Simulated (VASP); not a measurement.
# B2W (P6_3/mmc) in VASP: single point with r2SCAN

Aim: the single point of B2W with r2SCAN.

Program: VASP 6.6.1. These are calculated values, not measurements. Logs are shortened: lines on timing, memory, paths and dates and some standing lists are left out, and cuts for length are marked.

## Step 1: The cell of the first run

It takes space group P6_3/mmc (No. 194, hexagonal). Conventional cell: a = 3.010 Å, b = 3.010 Å, c = 13.966 Å, α = 90.00°, β = 90.00°, γ = 120.00°. Within 2.5 Å of B (site symmetry 3m) lie 3 B at 1.85 Å and 4 W at 2.22 to 2.34 Å. Within 2.4 Å of B (site symmetry -6m2) lie 3 B at 1.74 Å and 6 W at 2.36 Å. B (site symmetry -6m2) has 3 B at 1.74 Å and 6 W at 2.36 Å within 2.4 Å. Within 3.2 Å of W (site symmetry 3m) lie 10 B at 2.22 to 2.36 Å and 7 W at 3.01 to 3.20 Å.

## Step 2: Single point, r2SCAN

File POSCAR:

```
B2W
1.0
    3.0099245494      0.0000000000      0.0000000000
   -1.5049622747      2.6066711233      0.0000000000
    0.0000000000      0.0000000000     13.9660874550
B W
8 4
Direct
    0.3333333333      0.6666666667      0.9768036066
    0.6666666667      0.3333333333      0.4768036066
    0.3333333333      0.6666666667      0.5231963934
    0.6666666667      0.3333333333      0.0231963934
    0.3333333333      0.6666666667      0.7500000000
    0.6666666667      0.3333333333      0.2500000000
    0.0000000000      0.0000000000      0.2500000000
    0.0000000000      0.0000000000      0.7500000000
    0.3333333333      0.6666666667      0.1354745439
    0.6666666667      0.3333333333      0.6354745439
    0.3333333333      0.6666666667      0.3645254561
    0.6666666667      0.3333333333      0.8645254561
```

File INCAR.step1:

```
SYSTEM = B2W
PREC = Accurate ; ENCUT = 520
ISMEAR = 0 ; SIGMA = 0.1
LREAL = .False. ; LASPH = .True.
NELM = 60 ; NBANDS = 52
GGA = PE ; ALGO = Normal
EDIFF = 1E-4 ; LWAVE = .True.
LCHARG = .False.
```

File INCAR.step2:

```
SYSTEM = B2W
PREC = Accurate ; ENCUT = 520
EDIFF = 1E-6 ; ISMEAR = 0
SIGMA = 0.1 ; LREAL = .False.
LASPH = .True. ; NELM = 60
ALGO = Normal ; ISIF = 2
LWAVE = .False. ; LCHARG = .False.
METAGGA = R2SCAN ; LMIXTAU = .True.
NBANDS = 52 ; ISTART = 1
```

File KPOINTS:

```
regular mesh
0
Gamma
  15 15 4
  0 0 0
```

Potentials or basis: VASP PAW PBE potentials, release 64 (B, W_sv).

On the command line:

```bash
cat potpaw_PBE.64/B/POTCAR potpaw_PBE.64/W_sv/POTCAR > POTCAR
cp INCAR.step1 INCAR
mpirun -np 1 vasp_std > vasp.out
cp INCAR.step2 INCAR
mpirun -np 1 vasp_std > vasp.out
```

OUTCAR:

```text
SYSTEM = B2W
   PREC = Accurate
   ENCUT = 520
   EDIFF = 1E-6
   ISMEAR = 0
   LREAL = .False.
   LASPH = .True.
   NELM = 60
   ISIF = 2
   METAGGA = R2SCAN
   ISTART = 1

 ion  position               nearest neighbor table
   1  0.333  0.667  0.977-   4 1.85   4 1.85   4 1.85   9 2.22  12 2.34  12 2.34  12 2.34
   2  0.667  0.333  0.477-   3 1.85   3 1.85   3 1.85  10 2.22  11 2.34  11 2.34  11 2.34
   3  0.333  0.667  0.523-   2 1.85   2 1.85   2 1.85  11 2.22  10 2.34  10 2.34  10 2.34
   4  0.667  0.333  0.023-   1 1.85   1 1.85   1 1.85  12 2.22   9 2.34   9 2.34   9 2.34
   5  0.333  0.667  0.750-   8 1.74   8 1.74   8 1.74  10 2.36  12 2.36  10 2.36  12 2.36  12 2.36
                            10 2.36
   6  0.667  0.333  0.250-   7 1.74   7 1.74   7 1.74  11 2.36   9 2.36  11 2.36   9 2.36  11 2.36
                             9 2.36
   7  0.000  0.000  0.250-   6 1.74   6 1.74   6 1.74  11 2.36   9 2.36   9 2.36  11 2.36   9 2.36
                            11 2.36
   8  0.000  0.000  0.750-   5 1.74   5 1.74   5 1.74  12 2.36  10 2.36  12 2.36  10 2.36  12 2.36
                            10 2.36
   9  0.333  0.667  0.135-   1 2.22   4 2.34   4 2.34   4 2.34   7 2.36   6 2.36   6 2.36   7 2.36
                             7 2.36   6 2.36  11 3.20
  10  0.667  0.333  0.635-   2 2.22   3 2.34   3 2.34   3 2.34   8 2.36   5 2.36   5 2.36   8 2.36
                             8 2.36   5 2.36  12 3.20
  11  0.333  0.667  0.365-   3 2.22   2 2.34   2 2.34   2 2.34   7 2.36   6 2.36   6 2.36   7 2.36
                             7 2.36   6 2.36   9 3.20
  12  0.667  0.333  0.865-   4 2.22   1 2.34   1 2.34   1 2.34   8 2.36   5 2.36   5 2.36   8 2.36
                             8 2.36   5 2.36  10 3.20

  LATTYP: Found a hexagonal cell.
 ALAT       =     3.0099245494
 C/A-ratio  =     4.6400124740

  Lattice vectors:

 A1 = (   3.0099245494,   0.0000000000,   0.0000000000)
 A2 = (  -1.5049622747,   2.6066711233,   0.0000000000)
 A3 = (   0.0000000000,   0.0000000000,  13.9660874550)

Analysis of symmetry for initial positions (statically):
=====================================================================
 Subroutine PRICEL returns:
 Original cell was already a primitive cell.

 Routine SETGRP: Setting up the symmetry group for a
 hexagonal supercell.

 Subroutine GETGRP returns: Found 24 space group operations
 (whereof 12 operations were pure point group operations)
 out of a pool of 24 trial point group operations.

The static configuration has the point symmetry D_3d.
 The point group associated with its full space group is D_6h.

Analysis of symmetry for dynamics (positions and initial velocities):
=====================================================================
 Subroutine PRICEL returns:
 Original cell was already a primitive cell.

 Routine SETGRP: Setting up the symmetry group for a
 hexagonal supercell.

 Subroutine GETGRP returns: Found 24 space group operations
 (whereof 12 operations were pure point group operations)
 out of a pool of 24 trial point group operations.

The dynamic configuration has the point symmetry D_3d.
 The point group associated with its full space group is D_6h.

 Subroutine INISYM returns: Found 24 space group operations
 (whereof 12 operations are pure point group operations),
 and found     1 'primitive' translations

----------------------------------------------------------------------------------------

                                     Primitive cell

  volume of cell :     109.5763

  direct lattice vectors                    reciprocal lattice vectors
     3.009924549  0.000000000  0.000000000     0.332234242  0.191815529  0.000000000
    -1.504962275  2.606671123  0.000000000     0.000000000  0.383631058  0.000000000
     0.000000000  0.000000000 13.966087455     0.000000000  0.000000000  0.071602015

  length of vectors
     3.009924549  3.009924549 13.966087455     0.383631058  0.383631058  0.071602015

  position of ions in fractional coordinates (direct lattice)
     0.333333333  0.666666667  0.976803607
     0.666666667  0.333333333  0.476803607
     0.333333333  0.666666667  0.523196393
     0.666666667  0.333333333  0.023196393
     0.333333333  0.666666667  0.750000000
[... 29 lines left out ...]
 generate k-points for:   15   15    4

 Generating k-lattice:

  Cartesian coordinates                     Fractional coordinates (reciprocal lattice)
     0.022148949  0.012787702  0.000000000     0.066666667  0.000000000  0.000000000
     0.000000000  0.025575404  0.000000000     0.000000000  0.066666667  0.000000000
     0.000000000  0.000000000  0.017900504     0.000000000  0.000000000  0.250000000

  Length of vectors
     0.025575404  0.025575404  0.017900504

  Shift w.r.t. Gamma in fractional coordinates (k-lattice)
     0.000000000  0.000000000  0.000000000

 Subroutine IBZKPT returns following result:
 ===========================================

 Found     81 irreducible k-points:

 Following reciprocal coordinates:
            Coordinates               Weight
  0.000000  0.000000  0.000000      1.000000
  0.066667  0.000000  0.000000      6.000000
  0.133333  0.000000  0.000000      6.000000
  0.200000 -0.000000  0.000000      6.000000
  0.266667  0.000000  0.000000      6.000000
  0.333333 -0.000000  0.000000      6.000000
[... 16 lines left out ...]
  0.333333  0.200000  0.000000     12.000000
  0.400000  0.200000  0.000000      6.000000
 [... further k-points ...]
   k-points           NKPTS =     81   k-points in BZ     NKDIM =     81   number of bands    NBANDS=     52
   number of dos      NEDOS =    301   number of ions     NIONS =     12
   total plane-waves  NPLWV =  62208
   dimension x,y,z NGX =    24 NGY =   24 NGZ =  108
   dimension x,y,z NGXF=    48 NGYF=   48 NGZF=  216
   ions per type =               8   4
   NGX,Y,Z   is equivalent  to a cutoff of  13.26, 13.26, 12.86 a.u.
   NGXF,Y,Z  is equivalent  to a cutoff of  26.51, 26.51, 25.71 a.u.
 SYSTEM =  B2W
   PREC   = accura    normal or accurate (medium, high low for compatibility)
   ISTART =      1    job   : 0-new  1-cont  2-samecut
   ICHARG =      0    charge: 1-file 2-atom 10-const
   ISPIN  =      1    spin polarized calculation?
   LNONCOLLINEAR =      F non collinear calculations
   LSORBIT =      F    spin-orbit coupling
   LASPH  =      T    aspherical Exc in radial PAW
   ENCUT  =  520.0 eV  38.22 Ry    6.18 a.u.   5.60  5.60 25.97*2*pi/ulx,y,z
   NELM   =     60;   NELMIN=  2; NELMDL=  0     # of ELM steps
   EDIFF  = 0.1E-05   stopping-criterion for ELM
   LREAL  =      F    real-space projection
   EDIFFG = 0.1E-04   stopping-criterion for IOM
   NSW    =      0    number of steps for IOM
   IBRION =     -1    ionic relax: 0-MD 1-quasi-New 2-CG
   NFREE  =      0    steps in history (QN), initial steepest desc. (CG)
   ISIF   =      2    stress and relaxation
   ISYM   =      2    0-nonsym 1-usesym 2-fastsym
   POTIM  = 0.5000    time-step for ionic-motion
   TEBEG  =    0.0;   TEEND  =   0.0 temperature during run
   PSTRESS=    0.0 pullay stress
   NELECT =      80.0000    total number of electrons
   NUPDOWN=      -1.0000    fix difference up-down
   EMIN   =  10.00;   EMAX   =-10.00  energy-range for DOS
   EFERMI =   0.00;   METHOD = LEGACY
   ISMEAR =     0;   SIGMA  =   0.10  broadening in eV -4-tet -1-fermi 0-gaus
   EFERMI_NEDOS =   21; number of points for ismear=-14 and -15
   IALGO  =     38    algorithm
   IMIX   =      4    mixing-type and parameters
     AMIX     =   0.40;   BMIX     =  1.00
     AMIX_MAG =   1.60;   BMIX_MAG =  1.00
  volume/ion in A,a.u.               =       9.13        61.62
  Fermi-wavevector in a.u.,A,eV,Ry     =   1.474119  2.785681 29.565836  2.173028
  Thomas-Fermi vector in A             =   2.588929
   LORBIT       =      0    0 simple, 1 ext, 2 COOP (PROOUT), +10 PAW based schemes
   METAGGA = R2SCAN    functional components
   LHFCALC =     F    Hartree Fock is set to
   AEXX    =    0.0000 exact exchange contribution
   IVDW    =     0    specifies the selected vdW correction
   LEPSILON=     F    determine dielectric tensor
   LRPA    =     F    only Hartree local field effects (RPA)
 non-spin polarized calculation
 Gauss-broadening in eV      SIGMA  =   0.10
  energy-cutoff  :      520.00
  volume of cell :      109.58
 maximum number of plane-waves:      2998
 NGX is ok and might be reduce to    24
   NGX = 11   NGY = 11   NGZ = 51

 number of electron      79.9999991 magnetization

 Free energy of the ion-electron system (eV)
  ---------------------------------------------------
  ext. energy  EPLUGINS =         0.00000000
  ---------------------------------------------------
  free energy    TOTEN  =      -268.07122604 eV

  energy without entropy =     -268.06152889  energy(sigma->0) =     -268.06637746

 E-fermi :  10.9816     XC(G=0): -14.4439

 val. band max:       10.9550948643   @ k =   0.1333   0.0000   0.0000
 cond. band min:      11.0114639928   @ k =   0.3333   0.3333   0.5000
 fundamental gap:      0.0563691285
 Fermi energy:        10.9816449143

 k-point     1 :       0.0000    0.0000    0.0000
  band No.  band energies     occupation
      1     -65.5967      2.00000
      2     -65.5965      2.00000
      3     -65.5915      2.00000
      4     -65.5914      2.00000
      5     -29.4922      2.00000
      6     -29.4734      2.00000
[... 1309 lines left out ...]
     51      16.4926      0.00000
     52      16.7447      0.00000

 [... further k-points ...]

------------------------ aborting loop because EDIFF is reached ----------------------------------------

  FORCE on cell =-STRESS in cart. coord.  units (eV):
  Direction    XX          YY          ZZ          XY          YZ          ZX
  --------------------------------------------------------------------------------------
  -------------------------------------------------------------------------------------
  Total        0.6103342      0.6103342      0.5180283      0.0000000      0.0000000      0.0000000
  in kB        8.9240437      8.9240437      7.5743870      0.0000000      0.0000000      0.0000000
  external PRESSURE =       8.4741581 kB  Pullay stress =       0.0000000 kB

 VOLUME and BASIS-vectors are now :
 -----------------------------------------------------------------------------
  energy-cutoff  :      520.00
  volume of cell :      109.58
      direct lattice vectors                 reciprocal lattice vectors
     3.009924549  0.000000000  0.000000000     0.332234242  0.191815529  0.000000000
    -1.504962275  2.606671123  0.000000000     0.000000000  0.383631058  0.000000000
     0.000000000  0.000000000 13.966087455     0.000000000  0.000000000  0.071602015

 POSITION                                       TOTAL-FORCE (eV/Angst)
 -----------------------------------------------------------------------------------
     -0.00000      1.73778     13.64212         0.000000     -0.000000     -0.002940
      1.50496      0.86889      6.65908        -0.000000      0.000000     -0.002940
     -0.00000      1.73778      7.30701         0.000000     -0.000000      0.002940
      1.50496      0.86889      0.32396        -0.000000      0.000000      0.002940
     -0.00000      1.73778     10.47457         0.000000     -0.000000     -0.000000
      1.50496      0.86889      3.49152         0.000000      0.000000     -0.000000
      0.00000      0.00000      3.49152        -0.000000     -0.000000     -0.000000
      0.00000      0.00000     10.47457         0.000000     -0.000000     -0.000000
     -0.00000      1.73778      1.89205        -0.000000     -0.000000     -0.028376
      1.50496      0.86889      8.87509         0.000000     -0.000000     -0.028376
     -0.00000      1.73778      5.09099        -0.000000     -0.000000      0.028376
      1.50496      0.86889     12.07404        -0.000000      0.000000      0.028376
 -----------------------------------------------------------------------------------
    total drift:                               -0.000000      0.000000     -0.000000

  FREE ENERGIE OF THE ION-ELECTRON SYSTEM (eV)
  ---------------------------------------------------
  free  energy   TOTEN  =      -268.0712260356 eV

  energy  without entropy=     -268.0615288918  energy(sigma->0) =     -268.06637746
```

Run time: 12 min. Hardware: 1 thread of Intel Xeon 6975P-C (Granite Rapids), shared host; peak memory 0.48 GiB.

Results:

```
Free energy            : -268.0712 eV
Pressure               : 0.8 GPa
Largest force          : 0.028 eV/Å
Band gap on the k mesh : zero (bands 40 and 41 overlap by 2.39 eV)
```

Forces on the atoms (eV/Å):
```
B    0.000  0.000 -0.003
B    0.000  0.000 -0.003
B    0.000  0.000  0.003
B    0.000  0.000  0.003
B    0.000  0.000  0.000
B    0.000  0.000  0.000
B    0.000  0.000  0.000
B    0.000  0.000  0.000
W    0.000  0.000 -0.028
W    0.000  0.000 -0.028
W    0.000  0.000  0.028
W    0.000  0.000  0.028
```

Levels at points of the mesh, in eV from the Fermi level:
| k point | band 38 | band 39 | band 40 | band 41 | band 42 | band 43 |
| --- | --- | --- | --- | --- | --- | --- |
| (0.00, 0.00, 0.00) | -1.59 | -1.59 | -1.43 | -0.70 | -0.70 | 0.49 |
| (0.00, 0.00, 0.50) | -1.76 | -1.62 | -1.62 | -0.34 | -0.34 | -0.34 |

Caveat: the PAW data sets were made with another functional, which shifts forces and pressure a little; spin-orbit coupling is left out, which moves the levels of the heavy elements.
